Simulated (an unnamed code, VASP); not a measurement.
# Mo in two plane-wave programs

One calculation is typed for both programs; each brings its own data sets. How far apart do they land? Of the first pair: The structure shown is the start of the unnamed-code relaxation below; VASP solves that cell, so the two are compared at the walk's first step.

Main program and level: unnamed code; plane waves, with VASP 6.6.1 beside it; PBEsol.

### 1. The structure

The cell holds 8 atoms: 8 Mo. Cell: a = 3.147 Å, b = 3.147 Å, c = 24.014 Å, α = 90.0°, β = 90.0°, γ = 90.0°. It derives from Mo. As first built, before any earlier steps moved the atoms or strained the cell (in the runner's words): stoichiometric True; symmetric True. Vacuum lies along c.

### 2. The unnamed code: relaxation, PBEsol

The unnamed code runs on its PAW soft_1 files.

The two programs are compared at the cell with which this relaxation starts, whose forces are those of its first step.

Input file input.yaml:

```yaml
crystal:
  lattice:
    - [3.14683, 0.0, 0.0]
    - [0.0, 3.14683, 0.0]
    - [0.0, 0.0, 24.013905]
  atoms:
    - { symbol: Mo, position: [1.0, 1.0, 0.72932349] }
    - { symbol: Mo, position: [0.5, 0.5, 0.663802493] }
    - { symbol: Mo, position: [1.0, 1.0, 0.598281496] }
    - { symbol: Mo, position: [0.5, 0.5, 0.532760499] }
    - { symbol: Mo, position: [1.0, 1.0, 0.467239501] }
    - { symbol: Mo, position: [0.5, 0.5, 0.401718504] }
    - { symbol: Mo, position: [1.0, 1.0, 0.336197507] }
    - { symbol: Mo, position: [0.5, 0.5, 0.27067651] }
kpoints:
  mp_grid: { grid: [10, 10, 1] }
scf:
  occupations: { method: fermi_dirac, width: 0.05 }
  n_extra_bands: 8
hamiltonian:
  xc: pbesol
  pseudopotentials: { kind: paw, paw: { folder: soft_1 }, xc_functional: pbe }
output:
  forces: true
  write_potential: true
  volumetric_format: []
relax:
  f_tol: 0.03
  max_steps: 45
  constraints: [{ sites: [3, 4] }]
```

Run with:

```bash
dft run input.yaml --threads 4 --pin off --max-ram 14336MiB --backend cpu --events-out ev --progress --plain --runs-dir out
```

Numbers of over 12 decimals in the logs are rounded to 6 here.

What it wrote:

```text
scf.n_extra_bands = 8 over 56 filled bands (N_el = 112.0): the run solves 64 bands
Engine: dft, x86_64-unknown-linux-gnu
Pseudopotentials: kind: paw
Pseudopotential: Mo, paw, valence charge 14, recommended cutoff 420 eV (normal), soft_1/Mo.paw
Functional definition: PBEsol
  exchange = pbesol_x
  correlation = pbesol_c
Crystal: 8 atoms, lattice volume = 237.799 Å³
Basis set: ecut = 420 eV, 4697 PW (Γ), exchange–correlation on 48×48×324 points (8 copies of the dense FFT grid, shifted against one another)
Bands: 64, of which v1, the nominal top of the filled ones, is band 56 counted from 1 (55 counted from 0)
Symmetry: 16 space group operations
Space group: P4/nmm (ITA 129), of the structure as read, at distance tolerance 6.2e-5 Å
k-points: 21 of 100
Non-local potential: Mo, projectors of the file, l = 0: 3, l = 1: 2, l = 2: 2, l = 3: 1
PAW form: soft (Blöchl's): semilocal exchange-correlation on the pseudo side does not see the compensation charge
PAW frozen core: Mo, regenerated for the run's functional, and the local potential with it (the file was generated under x = pbe(κ = 0.804, μ = 0.219515), c = pbe(β = 0.066725))
PAW one-centre angular grid: Mo, 590 points (default); XC on 64 Gauss nodes
Initial density: superposition of atomic densities (neutral atoms: chi_scale 0, normalization atom)
Initial wavefunctions: pseudopotential atomic-orbital guess
Functional: x = pbesol(κ = 0.804, μ = 0.123457), c = pbesol(β = 0.046)
SCF iter   1: F=—  HF=-39183.451285 eV  |F-HF|=—  |Δ(HF+E_count)|=         —  Δρ=8.61e-2  dr2=9.84e1  ethr=3.10e-3  ⟨swp⟩=8.6  Hψ=6499  notcnv=0
preconditioner: auto → LDOS  [metal: Δε(μ)=0.010 eV  Ē_g=4.216 eV  σ=0.050 eV  W_gap=0.05  n_scr=62 (ndim 8)  ℏωp=16.7 eV  f_vac=0.398  D(μ)=5.95/eV (n_scr^D=36)  β→1.0]
SCF iter   2: F=—  HF=-39180.452145 eV  |F-HF|=—  |Δ(HF+E_count)|=    3.00e0  Δρ=7.10e-2  dr2=9.49e1  ethr=3.10e-3  ⟨swp⟩=4.8  Hψ=3832  notcnv=0  defer=16
SCF iter   3: F=—  HF=-39175.305726 eV  |F-HF|=—  |Δ(HF+E_count)|=    5.15e0  Δρ=1.24e-2  dr2=2.04e0  ethr=3.10e-3  ⟨swp⟩=4.4  Hψ=3538  notcnv=0  defer=7
SCF iter   4: F=—  HF=-39175.186511 eV  |F-HF|=—  |Δ(HF+E_count)|=   1.19e-1  Δρ=3.60e-3  dr2=6.51e-2  ethr=1.82e-3  ⟨swp⟩=2.4  Hψ=1813  notcnv=0  defer=5
SCF iter   5: F=—  HF=-39175.176174 eV  |F-HF|=—  |Δ(HF+E_count)|=   1.03e-2  Δρ=1.28e-3  dr2=2.60e-2  ethr=5.81e-5  ⟨swp⟩=3.4  Hψ=2928  notcnv=0  defer=5
SCF iter   6: F=—  HF=-39175.175648 eV  |F-HF|=—  |Δ(HF+E_count)|=   5.26e-4  Δρ=5.82e-4  dr2=2.50e-3  ethr=2.32e-5  ⟨swp⟩=1.9  Hψ=1498  notcnv=0  defer=5
SCF iter   7: F=—  HF=-39175.176010 eV  |F-HF|=—  |Δ(HF+E_count)|=   3.62e-4  Δρ=2.03e-4  dr2=4.58e-4  ethr=2.23e-6  ⟨swp⟩=2.0  Hψ=1771  notcnv=0  defer=5
SCF iter   8: F=—  HF=-39175.176031 eV  |F-HF|=—  |Δ(HF+E_count)|=   2.13e-5  Δρ=8.27e-5  dr2=2.63e-5  ethr=4.09e-7  ⟨swp⟩=2.0  Hψ=1707  notcnv=0  defer=5
SCF iter   9: F=-39175.176026 eV  HF=-39175.176031 eV  |F-HF|=5.06e-6  |Δ(HF+E_count)|=   2.68e-7  Δρ=2.31e-5  dr2=6.61e-6  ethr=2.01e-8  ⟨swp⟩=13.4  Hψ=13722  notcnv=0
SCF 1 converged in 9 iterations: F = -39175.176026 eV  dr2 = 6.61e-6
  greatest PAW one-centre occupation: 0.999 electrons in one spin orbital (limit 2), on the Mo atom at site 4 (counted from 0), in its partial waves of l = 0
relax step   1: F+E_penalty+E_count = -39175.17602606 eV  Δ(F+E_penalty+E_count) = +0.000e0 eV  max|allowed force component| = 1.808e0 eV/Å  Δτ_max = 0.0000 Å  (9 SCF iters, dr2 threshold 2.25e-5 eV, accepted)
[...]
relax step   4: F+E_penalty+E_count = -39175.63703255 eV  Δ(F+E_penalty+E_count) = -5.999e-2 eV  max|allowed force component| = 5.178e-2 eV/Å  Δτ_max = 0.0849 Å  (7 SCF iters, dr2 threshold 3.75e-5 eV, accepted)
[...]
relax step   5: F+E_penalty+E_count = -39175.63728233 eV  Δ(F+E_penalty+E_count) = -2.498e-4 eV  max|allowed force component| = 1.768e-2 eV/Å  Δτ_max = 0.0021 Å  (6 SCF iters, accepted)
NSCF: frozen V_eff on 21 k-points
the band table was solved once a step of the walk had ended and its energy, with any forces and stress, was formed, with the checks that follow a solve (6183 applications of the Hamiltonian). They found nothing against the state; the energy, forces and stress were not computed again (output.eigenvalues in the input reference)
WARN: The output density's exchange-correlation potential varies sharply where the density is thin. Do not read a vacuum level from v_tot or v_xc, or from such a field of the output density. On a cell that repeats whose density bears no net charge and no dipole along the vacuum's axis use v_es (v_loc + v_h of the components); under efield.dipole_correction with no amplitude use v_es + v_field, which holds any externa [...]
SCF converged after 6 iterations
Free energy (F): -39175.637282 eV
Harris-Foulkes:  -39175.637282 eV  (|F-HF|=2.26e-8)
Internal energy: -39175.566982 eV  (E = F + TS)
E sigma→0 (E₀):  -39175.602132 eV
Entropy (-TS):   -0.070301 eV (-8.788 meV/atom)
Fermi energy:    9.105096 eV
--- Per-component energies (eV) ---
  E_band       = -1745.150325
  E_kinetic    = 3380.648945
  E_local      = -116907.252879  (includes V_loc(G=0)·N_el)
  E_nonlocal   = 1206.735166
  E_hartree    = 56807.872491
  E_xc         = -1399.164596
  E_vxc        = -1750.355686  (∫ρ·V_xc dr)
  E_paw        = -25236.577509  (= ΣΔE_a)
  E_vpaw       = -1290.673892  (= ΣTr[D̂ρ^β])
  E_aug_tail   = 0.000364  (compensation charges beyond the density's cutoff)
  E_ewald      = 42970.496636
  E_core_change = 1.674400  (= ΣΔE_core)
  E_smearing   = -0.070301  (= −TS)
  E_closure    = -0.000000  (closes the sum)
  Σ components = -39175.637282   (vs F -39175.637282, Δ=0.00e0)
--- Forces (eV/Å), atoms counted from 1 ---
  atom   1  Mo     0.00000000     0.00000000    -0.00151974
  atom   2  Mo     0.00000000     0.00000000     0.01128070
  atom   3  Mo     0.00000000     0.00000000    -0.01767861
  atom   4  Mo     0.00000000     0.00000000     0.26838091
  atom   5  Mo     0.00000000     0.00000000    -0.26838091
  atom   6  Mo     0.00000000     0.00000000     0.01767861
  atom   7  Mo     0.00000000     0.00000000    -0.01128070
  atom   8  Mo     0.00000000     0.00000000     0.00151974
  max |Σ_I F_I| component: 9.54e-18 eV/Å
--- Band table (eV; the first three rows and the last of 21) ---
  k-point 0: bands = [... 52 lower, 8.2760, 8.6245, 8.7214, 8.7214, 9.1002, 9.1177, 9.1252, 9.2896, ... 4 higher]
  k-point 1: bands = [... 52 lower, 8.4414, 8.6977, 8.7088, 8.8998, 9.0455, 9.0562, 9.2924, 9.4210, ... 4 higher]
  k-point 2: bands = [... 52 lower, 8.3496, 8.4889, 8.5715, 8.9944, 9.0940, 9.6297, 9.7786, 9.9015, ... 4 higher]
  k-point 20: bands = [... 52 lower, 9.4890, 9.4890, 10.5770, 10.5770, 11.0162, 11.0162, 11.3134, 11.3134, ... 4 higher]
--- Relaxed structure (5 steps of the walk, 5 accepted, 0 SCFs on fresh bases) ---
  F+E_penalty+E_count = -39175.63728233 eV   max|allowed force component| = 1.768e-2 eV/Å
  atoms:
    - { symbol: Mo, position: [1.0, 1.0, 0.719561] }
    - { symbol: Mo, position: [0.5, 0.5, 0.663608] }
    - { symbol: Mo, position: [1.0, 1.0, 0.595773] }
    - { symbol: Mo, position: [0.5, 0.5, 0.532760] }
    - { symbol: Mo, position: [1.0, 1.0, 0.467240] }
    - { symbol: Mo, position: [0.5, 0.5, 0.404227] }
    - { symbol: Mo, position: [1.0, 1.0, 0.336392] }
    - { symbol: Mo, position: [0.5, 0.5, 0.280439] }
```

Elapsed: 56 s, on 4 threads of Intel Xeon at 2.50GHz (Skylake/Cascade Lake), shared host; peak memory 0.82 GiB.

Reading the cycles: dr2 is the Hartree energy of the density residual (eV), the measure of convergence; HF is the Harris–Foulkes estimate of the energy, which meets the free energy F at convergence.

### 3. VASP: single point, PBEsol, start cell, pair 1

The same cell, functional, mesh and smearing now go to VASP, with its own data sets.

Lines of VASP's logs that name or quote its potential files are left out.

Input file INCAR:

```
SYSTEM = Mo
PREC = Accurate
ENCUT = 400
EDIFF = 1E-06
NELM = 120
ISMEAR = -1
SIGMA = 0.05
LREAL = .FALSE.
ALGO = Normal
GGA = PS
NBANDS = 69
LASPH = .TRUE.
LORBIT = 11
LWAVE = .FALSE.
LCHARG = .FALSE.
ISIF = 2
GGA_COMPAT = .FALSE.
KPAR = 2
```

Input file POSCAR:

```
Mo
1.0
    3.1468300000      0.0000000000      0.0000000000
    0.0000000000      3.1468300000      0.0000000000
    0.0000000000      0.0000000000     24.0139050000
Mo
8
Direct
    0.0000000000      0.0000000000      0.7293234899
    0.5000000000      0.5000000000      0.6638024928
    0.0000000000      0.0000000000      0.5982814957
    0.5000000000      0.5000000000      0.5327604986
    0.0000000000      0.0000000000      0.4672395014
    0.5000000000      0.5000000000      0.4017185043
    0.0000000000      0.0000000000      0.3361975072
    0.5000000000      0.5000000000      0.2706765101
```

Input file KPOINTS:

```
Automatic mesh
0
Gamma
10 10 1
0 0 0
```

PAW data sets: Mo_sv (PBE family, release 64).

Run with:

```bash
mpirun -np 2 vasp_std
```

What it wrote:

```text
[banner, memory and clock lines left out]
running    2 mpi-ranks, on    1 nodes
 distrk:  each k-point on    1 cores,    2 groups
 distr:  one band on    1 cores,    1 groups

 POSCAR found type information on POSCAR Mo
 POSCAR found :  1 types and       8 ions
|                                                                             |
|               ----> ADVICE to this user running VASP <----                  |
|                                                                             |
|     You enforced a specific xc type in the INCAR file but a different       |
|     [... a line on the potential file left out ...]
|     I HOPE YOU KNOW WHAT YOU ARE DOING!                                     |
|                                                                             |

 LDA part: xc-table for (Slater+PW92), standard interpolation
 POSCAR, INCAR and KPOINTS ok, starting setup
 FFT: planning ... GRIDC
 FFT: planning ... GRID_SOFT
 FFT: planning ... GRID
 WAVECAR not read
 entering main loop
       N       E                     dE             d eps       ncg     rms          rms(c)
DAV:   1     0.115039731035E+04    0.11504E+04   -0.65156E+04  3626   0.129E+03
DAV:   2    -0.535467250066E+02   -0.12039E+04   -0.11670E+04  3252   0.451E+02
DAV:   3    -0.965786138627E+02   -0.43032E+02   -0.41095E+02  3906   0.740E+01
DAV:   4    -0.980122678913E+02   -0.14337E+01   -0.13971E+01  3804   0.105E+01
DAV:   5    -0.980668321826E+02   -0.54564E-01   -0.53960E-01  3853   0.169E+00    0.410E+01
DAV:   6    -0.122311905791E+03   -0.24245E+02   -0.12638E+02  3929   0.428E+01    0.356E+01
DAV:   7    -0.112791022686E+03    0.95209E+01   -0.30594E+02  4030   0.488E+01    0.311E+01
DAV:   8    -0.994479035746E+02    0.13343E+02   -0.19234E+02  3857   0.380E+01    0.213E+01
DAV:   9    -0.898022604761E+02    0.96456E+01   -0.48150E+01  3794   0.214E+01    0.802E+00
DAV:  10    -0.898917286479E+02   -0.89468E-01   -0.43729E+00  3972   0.575E+00    0.717E+00
DAV:  11    -0.897911521219E+02    0.10058E+00   -0.18018E-01  3621   0.171E+00    0.611E+00
DAV:  12    -0.895537548987E+02    0.23740E+00   -0.37388E-01  3452   0.241E+00    0.324E+00
DAV:  13    -0.894490095992E+02    0.10475E+00   -0.58360E-01  3676   0.365E+00    0.133E+00
DAV:  14    -0.894378176998E+02    0.11192E-01   -0.18430E-01  3634   0.225E+00    0.884E-01
[...]
DAV:  20    -0.894289549118E+02   -0.51047E-04   -0.23012E-04  3775   0.669E-02    0.255E-02
DAV:  21    -0.894290299569E+02   -0.75045E-04   -0.37734E-05  3628   0.307E-02    0.239E-02
DAV:  22    -0.894291251910E+02   -0.95234E-04   -0.59858E-05  3212   0.257E-02    0.959E-03
DAV:  23    -0.894291656408E+02   -0.40450E-04   -0.62346E-06  2812   0.895E-03    0.705E-03
DAV:  24    -0.894292142295E+02   -0.48589E-04   -0.65950E-06  2655   0.106E-02    0.251E-03
DAV:  25    -0.894292253234E+02   -0.11094E-04   -0.14230E-06  2084   0.289E-03    0.108E-03
DAV:  26    -0.894292270270E+02   -0.17036E-05   -0.21531E-07  1967   0.135E-03    0.125E-03
DAV:  27    -0.894292275185E+02   -0.49143E-06   -0.12502E-07  1876   0.123E-03
   1 F= -.89429228E+02 E0= -.89397095E+02  d E =-.642647E-01
```

OUTCAR, selected parts (step 3):

```text
ion  position               nearest neighbor table
   1  0.000  0.000  0.729-   2 2.73   2 2.73   2 2.73   2 2.73   3 3.15
   2  0.500  0.500  0.664-   1 2.73   1 2.73   1 2.73   1 2.73   3 2.73   3 2.73   3 2.73   3 2.73
                             4 3.15
   3  0.000  0.000  0.598-   2 2.73   4 2.73   2 2.73   4 2.73   2 2.73   4 2.73   2 2.73   4 2.73
                             1 3.15   5 3.15
   4  0.500  0.500  0.533-   3 2.73   3 2.73   3 2.73   3 2.73   5 2.73   5 2.73   5 2.73   5 2.73
                             2 3.15   6 3.15
   5  0.000  0.000  0.467-   6 2.73   6 2.73   6 2.73   6 2.73   4 2.73   4 2.73   4 2.73   4 2.73
                             7 3.15   3 3.15
   6  0.500  0.500  0.402-   5 2.73   7 2.73   5 2.73   7 2.73   5 2.73   7 2.73   5 2.73   7 2.73
                             8 3.15   4 3.15
   7  0.000  0.000  0.336-   8 2.73   8 2.73   8 2.73   8 2.73   6 2.73   6 2.73   6 2.73   6 2.73
                             5 3.15
   8  0.500  0.500  0.271-   7 2.73   7 2.73   7 2.73   7 2.73   6 3.15

  LATTYP: Found a simple tetragonal cell.
 ALAT       =     3.1468300000
 C/A-ratio  =     7.6311414980

 Subroutine GETGRP returns: Found 16 space group operations
 (whereof  8 operations were pure point group operations)

The static configuration has the point symmetry C_4v.
 The point group associated with its full space group is D_4h.

 Found     21 irreducible k-points:

   k-points           NKPTS =     21   k-points in BZ     NKDIM =     21   number of bands    NBANDS=     69

   dimension x,y,z NGX =    24 NGY =   24 NGZ =  160
   dimension x,y,z NGXF=    48 NGYF=   48 NGZF=  320

   ENCUT  =  400.0 eV  29.40 Ry    5.42 a.u.   5.13  5.13 39.16*2*pi/ulx,y,z

   NELECT =     112.0000    total number of electrons

 k-points in reciprocal lattice and weights: Automatic mesh
   0.00000000  0.00000000  0.00000000       0.010
   0.10000000  0.00000000  0.00000000       0.040
   0.20000000  0.00000000  0.00000000       0.040
   0.30000000  0.00000000  0.00000000       0.040
   0.40000000  0.00000000  0.00000000       0.040
   0.50000000  0.00000000  0.00000000       0.020
   0.10000000  0.10000000  0.00000000       0.040
   0.20000000  0.10000000  0.00000000       0.080
   0.30000000  0.10000000  0.00000000       0.080
[...]
0.50000000  0.40000000  0.00000000       0.040
   0.50000000  0.50000000  0.00000000       0.010

 average (electrostatic) potential at core
       1 -76.5421       2 -76.7153       3 -76.8098       4 -76.7647       5 -76.7647
       6 -76.8098       7 -76.7153       8 -76.5421

 E-fermi :   4.6944

 k-point     1 :       0.0000    0.0000    0.0000
  band No.  band energies     occupation
    ...
     55       4.2111      1.99987
     56       4.2111      1.99987
     57       4.6003      1.73555
     58       4.6148      1.66168
     59       4.6539      1.38391
     60       4.9221      0.02084
     61       4.9221      0.02084
     62       5.2935      0.00001
     63       5.4715      0.00000
     64       5.9326      0.00000
    ...

 k-point     2 :       0.1000    0.0000    0.0000
  band No.  band energies     occupation
    ...
     54       4.0920      1.99999
     55       4.1243      1.99998
     56       4.4241      1.99106
     57       4.5822      1.80842
     58       4.6838      1.10589
     59       4.8448      0.09410
     60       4.9422      0.01399
     61       5.1867      0.00011
     62       5.5149      0.00000
     63       5.5642      0.00000
    ...

 k-point     3 :       0.2000    0.0000    0.0000
  band No.  band energies     occupation
    ...
     52       3.7819      2.00000
     53       3.9029      2.00000
     54       3.9343      2.00000
     55       3.9364      2.00000
     56       4.7201      0.74842
     57       4.8031      0.20425
     58       4.9270      0.01891
     59       5.1114      0.00048
     60       5.2104      0.00007
     61       5.5012      0.00000
    ...

  Total      -11.3779892    -11.3779892     -9.0969075      0.0000000      0.0000000      0.0000000
  in kB      -76.6596353    -76.6596353    -61.2907604      0.0000000      0.0000000      0.0000000
  external PRESSURE =     -71.5366770 kB  Pullay stress =       0.0000000 kB

  energy-cutoff  :      400.00
  volume of cell :      237.80
      direct lattice vectors                 reciprocal lattice vectors
     3.146830000  0.000000000  0.000000000     0.317780115  0.000000000  0.000000000
     0.000000000  3.146830000  0.000000000     0.000000000  0.317780115  0.000000000
     0.000000000  0.000000000 24.013905000     0.000000000  0.000000000  0.041642540

 POSITION                                       TOTAL-FORCE (eV/Angst)
 -----------------------------------------------------------------------------------
      0.00000      0.00000     17.51391        -0.000000     -0.000000     -1.784688
      1.57342      1.57342     15.94049         0.000000      0.000000      1.402713
      0.00000      0.00000     14.36708        -0.000000     -0.000000     -0.010914
      1.57342      1.57342     12.79366        -0.000000     -0.000000      0.201636
      0.00000      0.00000     11.22024        -0.000000      0.000000     -0.201636
      1.57342      1.57342      9.64683         0.000000      0.000000      0.010914
      0.00000      0.00000      8.07341        -0.000000     -0.000000     -1.402713
      1.57342      1.57342      6.50000        -0.000000     -0.000000      1.784688
 -----------------------------------------------------------------------------------
    total drift:                                0.000000     -0.000000      0.000000

  FREE ENERGIE OF THE ION-ELECTRON SYSTEM (eV)
  ---------------------------------------------------
  free  energy   TOTEN  =       -89.4292275185 eV

  energy  without entropy=      -89.3649628462  energy(sigma->0) =      -89.39709518

 total charge
# of ion       s       p       d       tot
------------------------------------------
    1        2.342   6.068   3.913  12.323
    2        2.388   6.196   3.905  12.488
    3        2.383   6.206   3.914  12.504
    4        2.385   6.212   3.912  12.508
    5        2.385   6.212   3.912  12.508
    6        2.383   6.206   3.914  12.504
    7        2.388   6.196   3.905  12.488
    8        2.342   6.068   3.913  12.323
--------------------------------------------------
tot         18.995  49.364  31.287  99.645

[... 3 further parts left out ...]
```

### 4. Differences

Known differences besides the potentials themselves: the cutoff is 420 eV in the unnamed code and 400 eV in VASP; the unnamed code makes its cores anew for this functional, VASP keeps those of its PBE data sets. Total energies have different zeros and are not compared.

Forces (eV/Å; atoms numbered as in POSCAR):

```tsv
atom	unnamed code x, y, z	VASP x, y, z
Mo1	0.000, 0.000, -1.808	0.000, 0.000, -1.785
Mo2	0.000, 0.000, 1.393	0.000, 0.000, 1.403
Mo3	0.000, 0.000, -0.011	0.000, 0.000, -0.011
Mo4	0.000, 0.000, 0.200	0.000, 0.000, 0.202
Mo5	0.000, 0.000, -0.200	0.000, 0.000, -0.202
Mo6	0.000, 0.000, 0.011	0.000, 0.000, 0.011
Mo7	0.000, 0.000, -1.393	0.000, 0.000, -1.403
Mo8	0.000, 0.000, 1.808	0.000, 0.000, 1.785
```

The forces differ by 7.2 meV/Å r.m.s., which is 1.1 % of the r.m.s. force of 0.658 eV/Å (both taken over all components). Where the cell holds vacuum, a pressure given here is an average over it and none of the material.

### 5. The unnamed code: relaxation, PBEsol

This run makes the geometry at which the two programs are then compared.

The structure compared here is the end of the unnamed-code relaxation.

This is the run of step 2 again, met here at its other cell.

[end of part 1 of 2]

[Lines on the potential files, build, host, timing and source positions are cut from VASP's logs without a mark.]

[Logs are printed without paths, hosts, clocks, repeated set-up lines and the standing remarks that a program may print on its own settings, such as how far it seeks lower states.]

[Hosts, paths, dates, database ids (printed as entryN), source tags and the programs' standing remarks are cut or masked in the printed files.]

[VASP runs that did not converge can be left out without a line of their own.]
